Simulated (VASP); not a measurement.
# Fe3PO7 (Grattarolaite): cell size against the level of theory, part 5 of 6

Aim: relax Fe3PO7 (Grattarolaite) at several levels and hold each cell against experiment. The start is a cell from a database of measured crystal structures.

VASP 6.6.1, plane waves and PAW; the level of theory is named at each step.

Still holding for the runs below: The magnetic state follows from one typed start and may not be the lowest. Experiment finds antiferromagnetic order in this phase (below 164 K, arxiv:1707.07433), so this ferromagnetic run describes another state.

So far. Step 4 (Relaxation with r2SCAN): It ends at 11.71 Å³/atom, +1.5 % from the start, with -0.01 GPa left. The conventional cell has a = 8.040 and c = 6.905 Å. The largest moment is 4.17 μB. Step 5 (Relaxation with r2SCAN + rVV10): It ends at 11.62 Å³/atom, +0.6 % from the start, with 0.01 GPa left. The conventional cell has a = 8.011 and c = 6.898 Å. The largest moment is 4.17 μB. Against plain r2SCAN, the dispersion term moves a by -0.4 % and c by -0.1 %.

### 6. Relaxation with optB88-vdW

This step: optB88-vdW, spin-polarised from a ferromagnetic start; plane waves and PAW (Fe, P, O) (VASP 6.6.1).

optB88-vdW pairs nonlocal correlation with a B88-type exchange refitted to the binding of molecular dimers.

Input file INCAR:

```
SYSTEM = Fe3PO7
PREC = Accurate
ENCUT = 560
EDIFF = 1E-06
NELM = 100
ISMEAR = -1
SIGMA = 0.05
LREAL = .FALSE.
ALGO = Normal
GGA = BO
AGGAC = 0
LUSE_VDW = .TRUE.
PARAM1 = 0.1833333333
PARAM2 = 0.22
LASPH = .TRUE.
NBANDS = 58
ISPIN = 2
MAGMOM = 3 3 3 0 0 0 0 0 0 0 0
LMAXMIX = 4
LORBIT = 11
LWAVE = .FALSE.
LCHARG = .FALSE.
KPAR = 8
IBRION = 2
NSW = 60
ISIF = 3
EDIFFG = -0.01
```

Input file POSCAR:

```
Fe3PO7
1.0
    4.0030000000      2.3111331276      2.2876666667
   -4.0030000000      2.3111331276      2.2876666667
    0.0000000000     -4.6222662551      2.2876666667
Fe P O
3 1 7
Direct
    0.5395000000      0.1485000000      0.5395000000
    0.5395000000      0.5395000000      0.1485000000
    0.1485000000      0.5395000000      0.5395000000
    0.0000000000      0.0000000000      0.0000000000
    0.2289000000      0.2289000000      0.2289000000
    0.3895000000      0.7668000000      0.3895000000
    0.3895000000      0.3895000000      0.7668000000
    0.7668000000      0.3895000000      0.3895000000
    0.8330000000      0.1440000000      0.8330000000
    0.8330000000      0.8330000000      0.1440000000
    0.1440000000      0.8330000000      0.8330000000
```

Input file KPOINTS:

```
Automatic mesh
0
Gamma
4 4 4
0 0 0
```

Potentials, in the order of the species: Fe, P and O (PBE family, release 64).

Started as:

```
mpirun -np 8 vasp_std
```

What it wrote:

```text
[banner, memory and clock lines left out]
running    8 mpi-ranks, on    1 nodes
[...]
[... a notice as in an earlier step ...]

 [... a notice as in an earlier step ...]

 [... a notice as in an earlier step ...]

 LDA part: xc-table for (Slater+PW92), standard interpolation
 POSCAR, INCAR and KPOINTS ok, starting setup
[...]
entering main loop
       N       E                     dE             d eps       ncg     rms          rms(c)
DAV:   1     0.879152054934E+03    0.87915E+03   -0.32502E+04  3016   0.139E+03
DAV:   2     0.518463705549E+02   -0.82731E+03   -0.73690E+03  3168   0.384E+02
DAV:   3    -0.759901291386E+02   -0.12784E+03   -0.11947E+03  3472   0.171E+02
DAV:   4    -0.817681945794E+02   -0.57781E+01   -0.56979E+01  3744   0.392E+01
[...]
DAV:  19    -0.603689234888E+02   -0.12912E-05   -0.65265E-06  3846   0.367E-02    0.726E-03
DAV:  20    -0.603689224757E+02    0.10131E-05   -0.16401E-06  1800   0.122E-02    0.344E-03
DAV:  21    -0.603689226082E+02   -0.13244E-06   -0.43175E-07  1652   0.366E-03
[...]
8 F= -.60522632E+02 E0= -.60512915E+02  d E =-.303998E-02  mag=    14.8929
   9 F= -.60524439E+02 E0= -.60515286E+02  d E =-.180639E-02  mag=    14.9020
  10 F= -.60524688E+02 E0= -.60515830E+02  d E =-.205602E-02  mag=    14.9065
  11 F= -.60525003E+02 E0= -.60516148E+02  d E =-.314284E-03  mag=    14.9066
  12 F= -.60525003E+02 E0= -.60516146E+02  d E =-.314913E-03  mag=    14.9065
  13 F= -.60525241E+02 E0= -.60516490E+02  d E =-.238003E-03  mag=    14.9079
  14 F= -.60525250E+02 E0= -.60516519E+02  d E =-.247185E-03  mag=    14.9081
  15 F= -.60525318E+02 E0= -.60516627E+02  d E =-.671536E-04  mag=    14.9083
  16 F= -.60525332E+02 E0= -.60516658E+02  d E =-.818329E-04  mag=    14.9084
  17 F= -.60525364E+02 E0= -.60516670E+02  d E =-.314626E-04  mag=    14.9082
  18 F= -.60525405E+02 E0= -.60516688E+02  d E =-.722793E-04  mag=    14.9078
  19 F= -.60525397E+02 E0= -.60516640E+02  d E =-.648002E-04  mag=    14.9069
  20 F= -.60525416E+02 E0= -.60516682E+02  d E =-.840259E-04  mag=    14.9074
  21 F= -.60525428E+02 E0= -.60516677E+02  d E =-.119944E-04  mag=    14.9073
 trial-energy change:   -0.000012  1 .order   -0.000012   -0.000019   -0.000006
 step:   0.3682(harm=  0.3682)  dis= 0.00047  next Energy=   -60.525430 (dE=-0.136E-04)
 reached required accuracy - stopping structural energy minimisation
```

Elapsed: 29 min, on 8 MPI ranks of Intel Xeon Platinum 8175M at 2.50GHz (Skylake/Cascade Lake), shared host; peak memory 6.1 GiB.

Parts of OUTCAR (step 6):

```text
  Total        0.0184684      0.0184684     -0.0282131      0.0000000     -0.0000000      0.0000000
  in kB        0.2245295      0.2245295     -0.3430018      0.0000000     -0.0000000      0.0000000
  external PRESSURE =       0.0353524 kB  Pullay stress =       0.0000000 kB

 POSITION                                       TOTAL-FORCE (eV/Angst)
 -----------------------------------------------------------------------------------
      1.59083     -0.91847      2.86361         0.000960     -0.000554      0.001877
      0.00000      1.83693      2.86361         0.000000      0.001109      0.001877
     -1.59083     -0.91847      2.86361        -0.000960     -0.000554      0.001877
      0.00000      0.00000      0.01575         0.000000      0.000000      0.006013
      0.00000      0.00000      1.59184         0.000000      0.000000      0.000943
     -1.54273      0.89069      3.57810         0.003384     -0.001954     -0.002538
      0.00000     -1.78139      3.57810         0.000000      0.003907     -0.002538
      1.54273      0.89069      3.57810        -0.003384     -0.001954     -0.002538
      2.77630     -1.60290      4.19965        -0.000443      0.000256     -0.001657
      0.00000      3.20579      4.19965         0.000000     -0.000512     -0.001657
     -2.77630     -1.60290      4.19965         0.000443      0.000256     -0.001657
 -----------------------------------------------------------------------------------
    total drift:                               -0.000000     -0.000000     -0.002735

  FREE ENERGIE OF THE ION-ELECTRON SYSTEM (eV)
  ---------------------------------------------------
  free  energy   TOTEN  =       -60.5254282508 eV

  energy  without entropy=      -60.5079266264  energy(sigma->0) =      -60.51667744

 magnetization (x)
# of ion       s       p       d       tot
------------------------------------------
    1        0.024   0.066   3.924   4.014
    2        0.024   0.066   3.924   4.014
    3        0.024   0.066   3.924   4.014
    4        0.011   0.026   0.000   0.037
    5        0.019   0.164   0.000   0.183
    6        0.021   0.443   0.000   0.464
    7        0.021   0.443   0.000   0.464
    8        0.021   0.443   0.000   0.464
    9        0.014   0.159   0.000   0.172
   10        0.014   0.159   0.000   0.172
   11        0.014   0.159   0.000   0.172
--------------------------------------------------
tot          0.207   2.194  11.772  14.173

[... 2 parts as in an earlier step ...]

[... 2 further parts left out ...]
[key lines of the parts left out:]
E-fermi :   2.3287
```

Spin moment in the PAW sphere by atom:

| atom | spin moment in the PAW sphere (μB) |
| --- | --- |
| Fe1 | 4.01 |
| Fe2 | 4.01 |
| Fe3 | 4.01 |
| P4 | 0.04 |
| O5 | 0.18 |
| O6 | 0.46 |
| O7 | 0.46 |
| O8 | 0.46 |
| O9 | 0.17 |
| O10 | 0.17 |
| O11 | 0.17 |

It ends at 11.98 Å³/atom, +3.8 % from the start, with 0.00 GPa left. The conventional cell has a = 8.094 and c = 6.968 Å. The largest moment is 4.01 μB.

### 7. Relaxation with AM05

This step: AM05, spin-polarised from a ferromagnetic start; plane waves and PAW (Fe, P, O) (VASP 6.6.1).

AM05 is built from the electron gas and the surface model, and does well on lattice constants.

Edit INCAR of step 6 so:

```diff
@@ -9,8 +9,3 @@
 ALGO = Normal
-GGA = BO
-AGGAC = 0
-LUSE_VDW = .TRUE.
-PARAM1 = 0.1833333333
-PARAM2 = 0.22
-LASPH = .TRUE.
+GGA = AM
 NBANDS = 58
@@ -18,2 +13,3 @@
 MAGMOM = 3 3 3 0 0 0 0 0 0 0 0
+LASPH = .TRUE.
 LMAXMIX = 4
```

POSCAR is that of step 6.

KPOINTS is that of step 6.

Started as:

```
mpirun -np 8 vasp_std
```

What it wrote:

```text
[... set-up lines as in an earlier step ...]
 entering main loop
       N       E                     dE             d eps       ncg     rms          rms(c)
DAV:   1     0.850568695856E+03    0.85057E+03   -0.32401E+04  3016   0.139E+03
DAV:   2     0.299979996147E+02   -0.82057E+03   -0.73159E+03  3166   0.383E+02
DAV:   3    -0.960735801671E+02   -0.12607E+03   -0.11772E+03  3470   0.170E+02
DAV:   4    -0.101863760624E+03   -0.57902E+01   -0.57060E+01  3736   0.390E+01
[...]
DAV:  16    -0.826981675137E+02    0.56313E-04   -0.18815E-04  4422   0.256E-01    0.345E-02
DAV:  17    -0.826981734672E+02   -0.59535E-05   -0.74946E-05  4232   0.498E-02    0.122E-02
DAV:  18    -0.826981739301E+02   -0.46287E-06   -0.36378E-06  2982   0.177E-02
   1 F= -.82698174E+02 E0= -.82683619E+02  d E =-.826982E+02  mag=    14.7986
[... from here on, the cycles between the ionic steps are left out ...]
   2 F= -.82309262E+02 E0= -.82303653E+02  d E =0.388912E+00  mag=    14.9449
   3 F= -.82793003E+02 E0= -.82782073E+02  d E =-.948291E-01  mag=    14.8660
[...]
7 F= -.82802082E+02 E0= -.82793949E+02  d E =-.276564E-02  mag=    14.9133
   8 F= -.82802166E+02 E0= -.82793861E+02  d E =-.284999E-02  mag=    14.9105
   9 F= -.82803608E+02 E0= -.82795576E+02  d E =-.144179E-02  mag=    14.9148
  10 F= -.82803764E+02 E0= -.82795841E+02  d E =-.159759E-02  mag=    14.9165
  11 F= -.82804024E+02 E0= -.82796071E+02  d E =-.260442E-03  mag=    14.9159
  12 F= -.82804042E+02 E0= -.82796085E+02  d E =-.278031E-03  mag=    14.9159
  13 F= -.82804286E+02 E0= -.82796375E+02  d E =-.244105E-03  mag=    14.9163
  14 F= -.82804342E+02 E0= -.82796463E+02  d E =-.300185E-03  mag=    14.9166
  15 F= -.82804439E+02 E0= -.82796546E+02  d E =-.974278E-04  mag=    14.9164
  16 F= -.82804450E+02 E0= -.82796553E+02  d E =-.108192E-03  mag=    14.9162
  17 F= -.82804520E+02 E0= -.82796583E+02  d E =-.696747E-04  mag=    14.9155
  18 F= -.82804563E+02 E0= -.82796551E+02  d E =-.112965E-03  mag=    14.9143
  19 F= -.82804579E+02 E0= -.82796586E+02  d E =-.153207E-04  mag=    14.9146
  20 F= -.82804578E+02 E0= -.82796595E+02  d E =-.152134E-04  mag=    14.9148
  21 F= -.82804586E+02 E0= -.82796616E+02  d E =-.788224E-05  mag=    14.9149
  22 F= -.82804588E+02 E0= -.82796625E+02  d E =-.952983E-05  mag=    14.9151
[...]
reached required accuracy - stopping structural energy minimisation
```

Wall time 8.6 min (8 MPI ranks); peak memory 3.4 GiB.

From OUTCAR (step 7):

```text
  Total        0.0091112      0.0091112     -0.0024947      0.0000000     -0.0000000      0.0000000
  in kB        0.1120587      0.1120587     -0.0306830      0.0000000     -0.0000000      0.0000000
  external PRESSURE =       0.0644781 kB  Pullay stress =       0.0000000 kB

 POSITION                                       TOTAL-FORCE (eV/Angst)
 -----------------------------------------------------------------------------------
      1.57836     -0.91127      2.84974         0.002585     -0.001493      0.005794
      0.00000      1.82253      2.84974        -0.000000      0.002985      0.005794
     -1.57836     -0.91127      2.84974        -0.002585     -0.001493      0.005794
      0.00000      0.00000      0.00848        -0.000000     -0.000000     -0.006465
      0.00000      0.00000      1.58261        -0.000000      0.000000      0.007241
     -1.53686      0.88731      3.56026         0.001612     -0.000931     -0.001025
      0.00000     -1.77461      3.56026        -0.000000      0.001862     -0.001025
      1.53686      0.88731      3.56026        -0.001612     -0.000931     -0.001025
      2.77172     -1.60025      4.15699        -0.000740      0.000427     -0.005027
      0.00000      3.20051      4.15699        -0.000000     -0.000854     -0.005027
     -2.77172     -1.60025      4.15699         0.000740      0.000427     -0.005027
 -----------------------------------------------------------------------------------
    total drift:                               -0.000000     -0.000000      0.001912

  FREE ENERGIE OF THE ION-ELECTRON SYSTEM (eV)
  ---------------------------------------------------
  free  energy   TOTEN  =       -82.8045879230 eV

  energy  without entropy=      -82.7886612051  energy(sigma->0) =      -82.79662456

 magnetization (x)
# of ion       s       p       d       tot
------------------------------------------
    1        0.024   0.068   3.930   4.022
    2        0.024   0.068   3.930   4.022
    3        0.024   0.068   3.930   4.022
    4        0.011   0.025   0.000   0.036
    5        0.019   0.160   0.000   0.179
    6        0.021   0.436   0.000   0.457
    7        0.021   0.436   0.000   0.457
    8        0.021   0.436   0.000   0.457
    9        0.014   0.158   0.000   0.172
   10        0.014   0.158   0.000   0.172
   11        0.014   0.158   0.000   0.172
--------------------------------------------------
tot          0.204   2.173  11.790  14.167

[... 2 parts as in an earlier step ...]

[... 2 further parts left out ...]
[key lines of the parts left out:]
E-fermi :   2.6759
```

It ends at 11.84 Å³/atom, +2.6 % from the start, with 0.01 GPa left. The conventional cell has a = 8.076 and c = 6.918 Å. The largest moment is 4.02 μB.

### 8. Relaxation with PBEsol + D3(BJ)

This step: PBEsol with D3(BJ), spin-polarised from a ferromagnetic start; plane waves and PAW (Fe, P, O) (VASP 6.6.1).

A dispersion term adds the long-range attraction that semilocal functionals lack. D3 with Becke-Johnson damping keeps a finite attraction at short range.

Edit INCAR of step 7 so:

```diff
@@ -9,3 +9,4 @@
 ALGO = Normal
-GGA = AM
+GGA = PS
+IVDW = 12
 NBANDS = 58
```

POSCAR is that of step 7.

KPOINTS is that of step 7.

Started as:

```
mpirun -np 8 vasp_std
```

What it wrote:

```text
[... set-up lines as in an earlier step ...]
 entering main loop
       N       E                     dE             d eps       ncg     rms          rms(c)
[... 18 cycles as in an earlier step ...]
   1 F= -.86573758E+02 E0= -.86560081E+02  d E =-.865738E+02  mag=    14.8141
[... from here on, the cycles between the ionic steps are left out ...]
   2 F= -.86241163E+02 E0= -.86231391E+02  d E =0.332595E+00  mag=    14.8784
   3 F= -.86645322E+02 E0= -.86633152E+02  d E =-.715643E-01  mag=    14.8412
   4 F= -.86645355E+02 E0= -.86633161E+02  d E =-.715969E-01  mag=    14.8408
   5 F= -.86647051E+02 E0= -.86634375E+02  d E =-.169639E-02  mag=    14.8292
   6 F= -.86648167E+02 E0= -.86635674E+02  d E =-.281212E-02  mag=    14.8338
   7 F= -.86651312E+02 E0= -.86638578E+02  d E =-.314509E-02  mag=    14.8282
   8 F= -.86651832E+02 E0= -.86638918E+02  d E =-.366547E-02  mag=    14.8245
   9 F= -.86653940E+02 E0= -.86641654E+02  d E =-.210765E-02  mag=    14.8345
  10 F= -.86654207E+02 E0= -.86642251E+02  d E =-.237496E-02  mag=    14.8398
  11 F= -.86654210E+02 E0= -.86642220E+02  d E =-.237833E-02  mag=    14.8392
  12 F= -.86654461E+02 E0= -.86642445E+02  d E =-.250894E-03  mag=    14.8380
  13 F= -.86654466E+02 E0= -.86642432E+02  d E =-.255249E-03  mag=    14.8378
  14 F= -.86654633E+02 E0= -.86642630E+02  d E =-.167569E-03  mag=    14.8384
  15 F= -.86654720E+02 E0= -.86642756E+02  d E =-.254460E-03  mag=    14.8392
  16 F= -.86654791E+02 E0= -.86642911E+02  d E =-.703853E-04  mag=    14.8411
  17 F= -.86654841E+02 E0= -.86643120E+02  d E =-.120521E-03  mag=    14.8447
  18 F= -.86654841E+02 E0= -.86643099E+02  d E =-.121007E-03  mag=    14.8442
[...]
reached required accuracy - stopping structural energy minimisation
```

Run time: 6.7 min. Hardware: 8 MPI ranks; peak memory 3.4 GiB; 53 min of CPU time.

(Part 5 of 6 ends here.)

[Lines on the potential files, build, host, timing and source positions are cut from VASP's logs without a mark.]

[Logs are printed without paths, hosts, clocks, repeated set-up lines and the standing remarks that a program may print on its own settings, such as how far it seeks lower states.]

[Hosts, paths, dates, database ids (printed as entryN), source tags and the programs' standing remarks are cut or masked in the printed files.]

[A measured line is paired with the nearest computed mode of its activity, which favours agreement.]

[In band tables of VASP the shares of atoms and orbitals are scaled to a sum of 1 inside the atoms' spheres.]
